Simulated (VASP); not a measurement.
# CsAu (Pm-3m) in VASP: further runs

One crystal, CsAu, is run at these levels: PBE; tasks: single point, relaxation of cell and atoms.

Program: VASP 6.6.1. These are calculated values, not measurements. Logs are shortened: lines on timing, memory, paths and dates and some standing lists are left out, and cuts for length are marked.

## Step 1: The crystal as given

The structure is cubic, space group Pm-3m (No. 221). Conventional cell: a = 4.367 Å, b = 4.367 Å, c = 4.367 Å, α = 90.00°, β = 90.00°, γ = 90.00°. Cs (site symmetry m-3m) has 8 Au at 3.78 Å as nearest neighbours. Au (site symmetry m-3m) has 8 Cs at 3.78 Å as nearest neighbours.

The cell comes from a database or a generator and needn't be the stable form of this composition.

## Step 2: Single point, PBE

The input, INCAR:

```
SYSTEM = CsAu
PREC = Accurate ; ENCUT = 520
EDIFF = 1E-7 ; ISMEAR = 0
SIGMA = 0.02 ; LREAL = .False.
LASPH = .True. ; NELM = 100
ALGO = Normal ; ISIF = 2
LWAVE = .False. ; LCHARG = .True.
GGA = PE ; LELF = .True.
LVHAR = .True. ; NBANDS = 17
```

The input, KPOINTS:

```
Automatic mesh
0
Gamma
  6 6 6
  0 0 0
```

The input, POSCAR:

```
CsAu
1.0
    4.3667632702      0.0000000000      0.0000000000
    0.0000000000      4.3667632702      0.0000000000
    0.0000000000      0.0000000000      4.3667632702
Cs Au
1 1
Direct
    0.0000000000      0.0000000000      0.0000000000
    0.5000000000      0.5000000000      0.5000000000
```

Potentials or basis: VASP PAW PBE potentials, release 64 (Cs_sv, Au).

On the command line:

```console
$ cat potpaw_PBE.64/Cs_sv/POTCAR potpaw_PBE.64/Au/POTCAR > POTCAR
$ mpirun -np 1 vasp_std > vasp.out
```

OUTCAR:

```text
SYSTEM = CsAu
   PREC = Accurate
   ENCUT = 520
   EDIFF = 1E-7
   ISMEAR = 0
   LREAL = .False.
   LASPH = .True.
   NELM = 100
   ISIF = 2
   GGA = PE

 ion  position               nearest neighbor table
   1  0.000  0.000  0.000-
   2  0.500  0.500  0.500-

  LATTYP: Found a simple cubic cell.
 ALAT       =     4.3667632702

  Lattice vectors:

 A1 = (   4.3667632702,   0.0000000000,   0.0000000000)
 A2 = (   0.0000000000,   4.3667632702,   0.0000000000)
 A3 = (   0.0000000000,   0.0000000000,   4.3667632702)

Analysis of symmetry for initial positions (statically):
=====================================================================
 Subroutine PRICEL returns:
 Original cell was already a primitive cell.

 Routine SETGRP: Setting up the symmetry group for a
 simple cubic supercell.

 Subroutine GETGRP returns: Found 48 space group operations
 (whereof 48 operations were pure point group operations)
 out of a pool of 48 trial point group operations.

The static configuration has the point symmetry O_h .

Analysis of symmetry for dynamics (positions and initial velocities):
=====================================================================
 Subroutine PRICEL returns:
 Original cell was already a primitive cell.

 Routine SETGRP: Setting up the symmetry group for a
 simple cubic supercell.

 Subroutine GETGRP returns: Found 48 space group operations
 (whereof 48 operations were pure point group operations)
 out of a pool of 48 trial point group operations.

The dynamic configuration has the point symmetry O_h .

 Subroutine INISYM returns: Found 48 space group operations
 (whereof 48 operations are pure point group operations),
 and found     1 'primitive' translations

----------------------------------------------------------------------------------------

                                     Primitive cell

  volume of cell :      83.2682

  direct lattice vectors                    reciprocal lattice vectors
     4.366763270  0.000000000  0.000000000     0.229002567  0.000000000  0.000000000
     0.000000000  4.366763270  0.000000000     0.000000000  0.229002567  0.000000000
     0.000000000  0.000000000  4.366763270     0.000000000  0.000000000  0.229002567

  length of vectors
     4.366763270  4.366763270  4.366763270     0.229002567  0.229002567  0.229002567

  position of ions in fractional coordinates (direct lattice)
     0.000000000  0.000000000  0.000000000
     0.500000000  0.500000000  0.500000000

  ion indices of the primitive-cell ions
   primitive index   ion index
                 1           1
                 2           2

----------------------------------------------------------------------------------------

 KPOINTS: Automatic mesh

Automatic generation of k-mesh.
 Grid dimensions read from file:
 generate k-points for:    6    6    6

 Generating k-lattice:

  Cartesian coordinates                     Fractional coordinates (reciprocal lattice)
     0.038167095  0.000000000  0.000000000     0.166666667  0.000000000  0.000000000
     0.000000000  0.038167095  0.000000000     0.000000000  0.166666667  0.000000000
     0.000000000  0.000000000  0.038167095     0.000000000  0.000000000  0.166666667

  Length of vectors
     0.038167095  0.038167095  0.038167095

  Shift w.r.t. Gamma in fractional coordinates (k-lattice)
     0.000000000  0.000000000  0.000000000

 Subroutine IBZKPT returns following result:
 ===========================================

 Found     20 irreducible k-points:

 Following reciprocal coordinates:
            Coordinates               Weight
  0.000000  0.000000  0.000000      1.000000
  0.166667  0.000000  0.000000      6.000000
  0.333333  0.000000  0.000000      6.000000
  0.500000  0.000000  0.000000      3.000000
  0.166667  0.166667  0.000000     12.000000
  0.333333  0.166667  0.000000     24.000000
[... 12 lines left out ...]
  0.500000  0.500000  0.333333      6.000000
  0.500000  0.500000  0.500000      1.000000
   k-points           NKPTS =     20   k-points in BZ     NKDIM =     20   number of bands    NBANDS=     17
   number of dos      NEDOS =    301   number of ions     NIONS =      2
   total plane-waves  NPLWV =  32768
   dimension x,y,z NGX =    32 NGY =   32 NGZ =   32
   dimension x,y,z NGXF=    64 NGYF=   64 NGZF=   64
   ions per type =               1   1
   NGX,Y,Z   is equivalent  to a cutoff of  12.18, 12.18, 12.18 a.u.
   NGXF,Y,Z  is equivalent  to a cutoff of  24.37, 24.37, 24.37 a.u.
 SYSTEM =  CsAu
   PREC   = accura    normal or accurate (medium, high low for compatibility)
   ISTART =      0    job   : 0-new  1-cont  2-samecut
   ICHARG =      2    charge: 1-file 2-atom 10-const
   ISPIN  =      1    spin polarized calculation?
   LNONCOLLINEAR =      F non collinear calculations
   LSORBIT =      F    spin-orbit coupling
   LASPH  =      T    aspherical Exc in radial PAW
   ENCUT  =  520.0 eV  38.22 Ry    6.18 a.u.   8.12  8.12  8.12*2*pi/ulx,y,z
   NELM   =    100;   NELMIN=  2; NELMDL= -5     # of ELM steps
   EDIFF  = 0.1E-06   stopping-criterion for ELM
   LREAL  =      F    real-space projection
   EDIFFG = 0.1E-05   stopping-criterion for IOM
   NSW    =      0    number of steps for IOM
   IBRION =     -1    ionic relax: 0-MD 1-quasi-New 2-CG
   NFREE  =      0    steps in history (QN), initial steepest desc. (CG)
   ISIF   =      2    stress and relaxation
   ISYM   =      2    0-nonsym 1-usesym 2-fastsym
   POTIM  = 0.5000    time-step for ionic-motion
   TEBEG  =    0.0;   TEEND  =   0.0 temperature during run
   PSTRESS=    0.0 pullay stress
   NELECT =      20.0000    total number of electrons
   NUPDOWN=      -1.0000    fix difference up-down
   EMIN   =  10.00;   EMAX   =-10.00  energy-range for DOS
   EFERMI =   0.00;   METHOD = LEGACY
   ISMEAR =     0;   SIGMA  =   0.02  broadening in eV -4-tet -1-fermi 0-gaus
   EFERMI_NEDOS =   21; number of points for ismear=-14 and -15
   IALGO  =     38    algorithm
   IMIX   =      4    mixing-type and parameters
     AMIX     =   0.40;   BMIX     =  1.00
     AMIX_MAG =   1.60;   BMIX_MAG =  1.00
  volume/ion in A,a.u.               =      41.63       280.96
  Fermi-wavevector in a.u.,A,eV,Ry     =   1.017635  1.923050 14.089923  1.035580
  Thomas-Fermi vector in A             =   2.151047
   LORBIT       =      0    0 simple, 1 ext, 2 COOP (PROOUT), +10 PAW based schemes
   GGA     = PE    functional components
   LHFCALC =     F    Hartree Fock is set to
   AEXX    =    0.0000 exact exchange contribution
   IVDW    =     0    specifies the selected vdW correction
   LEPSILON=     F    determine dielectric tensor
   LRPA    =     F    only Hartree local field effects (RPA)
 non-spin polarized calculation
 Gauss-broadening in eV      SIGMA  =   0.02
  energy-cutoff  :      520.00
  volume of cell :       83.27
 maximum number of plane-waves:      2272
   NGX = 17   NGY = 17   NGZ = 17

 number of electron      19.9999997 magnetization

 Free energy of the ion-electron system (eV)
  ---------------------------------------------------
  ext. energy  EPLUGINS =         0.00000000
  ---------------------------------------------------
  free energy    TOTEN  =        -4.71678313 eV

  energy without entropy =       -4.71678313  energy(sigma->0) =       -4.71678313

 E-fermi :   1.6569     XC(G=0):  -8.2205

 val. band max:        1.5604517882   @ k =   0.5000   0.5000   0.5000
 cond. band min:       2.6215260324   @ k =   0.5000   0.0000   0.0000
 fundamental gap:      1.0610742442
 Fermi energy:         1.6569223836

 k-point     1 :       0.0000    0.0000    0.0000
  band No.  band energies     occupation
      1     -19.9544      2.00000
      2      -6.5576      2.00000
      3      -6.5576      2.00000
      4      -6.5576      2.00000
      5      -1.2604      2.00000
      6      -0.7321      2.00000
[... 9 lines left out ...]
     16       9.4818      0.00000
     17       9.4818      0.00000

 k-point     2 :       0.1667    0.0000    0.0000
  band No.  band energies     occupation
      1     -19.9447      2.00000
      2      -6.7400      2.00000
      3      -6.5472      2.00000
      4      -6.5472      2.00000
      5      -0.9315      2.00000
      6      -0.7119      2.00000
[... 9 lines left out ...]
     16       9.4532      0.00000
     17      10.2704      0.00000

 k-point     3 :       0.3333    0.0000    0.0000
  band No.  band energies     occupation
      1     -19.9249      2.00000
      2      -7.0662      2.00000
      3      -6.5262      2.00000
      4      -6.5262      2.00000
      5      -0.6708      2.00000
      6      -0.5195      2.00000
[... 9 lines left out ...]
     16       9.3957      0.00000
     17      11.0780      0.00000

 k-point     4 :       0.5000    0.0000    0.0000
  band No.  band energies     occupation
      1     -19.9149      2.00000
      2      -7.2144      2.00000
      3      -6.5157      2.00000
      4      -6.5157      2.00000
      5      -0.6499      2.00000
      6      -0.4400      2.00000
[... 9 lines left out ...]
     16      10.3522      0.00000
     17      10.6903      0.00000
[... 263 lines left out ...]
      1     -19.8611      2.00000
      2      -7.0181      2.00000
      3      -6.8706      2.00000
      4      -6.8701      2.00000
      5      -0.5293      2.00000
      6      -0.4733      2.00000
[... 9 lines left out ...]
     16       9.3337      0.00000
     17      11.0158      0.00000

 k-point    19 :       0.5000    0.5000    0.3333
  band No.  band energies     occupation
      1     -19.8520      2.00000
      2      -6.9951      2.00000
      3      -6.9951      2.00000
      4      -6.8543      2.00000
      5      -0.4564      2.00000
      6      -0.4394      2.00000
[... 9 lines left out ...]
     16       9.7756      0.00000
     17      10.8155      0.00000

 k-point    20 :       0.5000    0.5000    0.5000
  band No.  band energies     occupation
      1     -19.8430      2.00000
      2      -6.9797      2.00000
      3      -6.9797      2.00000
      4      -6.9797      2.00000
      5      -0.4027      2.00000
      6      -0.4027      2.00000
[... 9 lines left out ...]
     16      10.2676      0.00000
     17      10.8672      0.00000

------------------------ aborting loop because EDIFF is reached ----------------------------------------

  FORCE on cell =-STRESS in cart. coord.  units (eV):
  Direction    XX          YY          ZZ          XY          YZ          ZX
  --------------------------------------------------------------------------------------
  -------------------------------------------------------------------------------------
  Total        0.0336875      0.0336875      0.0336875     -0.0000000     -0.0000000     -0.0000000
  in kB        0.6481875      0.6481875      0.6481875     -0.0000000     -0.0000000     -0.0000000
  external PRESSURE =       0.6481875 kB  Pullay stress =       0.0000000 kB

 VOLUME and BASIS-vectors are now :
 -----------------------------------------------------------------------------
  energy-cutoff  :      520.00
  volume of cell :       83.27
      direct lattice vectors                 reciprocal lattice vectors
     4.366763270  0.000000000  0.000000000     0.229002567  0.000000000  0.000000000
     0.000000000  4.366763270  0.000000000     0.000000000  0.229002567  0.000000000
     0.000000000  0.000000000  4.366763270     0.000000000  0.000000000  0.229002567

 POSITION                                       TOTAL-FORCE (eV/Angst)
 -----------------------------------------------------------------------------------
      0.00000      0.00000      0.00000         0.000000      0.000000      0.000000
      2.18338      2.18338      2.18338         0.000000      0.000000      0.000000
 -----------------------------------------------------------------------------------
    total drift:                                0.000000      0.000000     -0.000000

  FREE ENERGIE OF THE ION-ELECTRON SYSTEM (eV)
  ---------------------------------------------------
  free  energy   TOTEN  =        -4.7167831268 eV

  energy  without entropy=       -4.7167831268  energy(sigma->0) =       -4.71678313
```

Wall time 13 s (1 thread of Intel Xeon Platinum 8559C (Emerald Rapids), shared host); peak memory 0.18 GiB.

Results:

```yaml
Free_energy: -4.7168 eV
Pressure: 0.1 GPa
Band_gap_on_the_k_mesh: 1.06 eV, indirect (least direct gap 1.76 eV)
```

Caveat: spin-orbit coupling is left out, which moves the levels of the heavy elements.

(Part 1 of 2 ends here.)
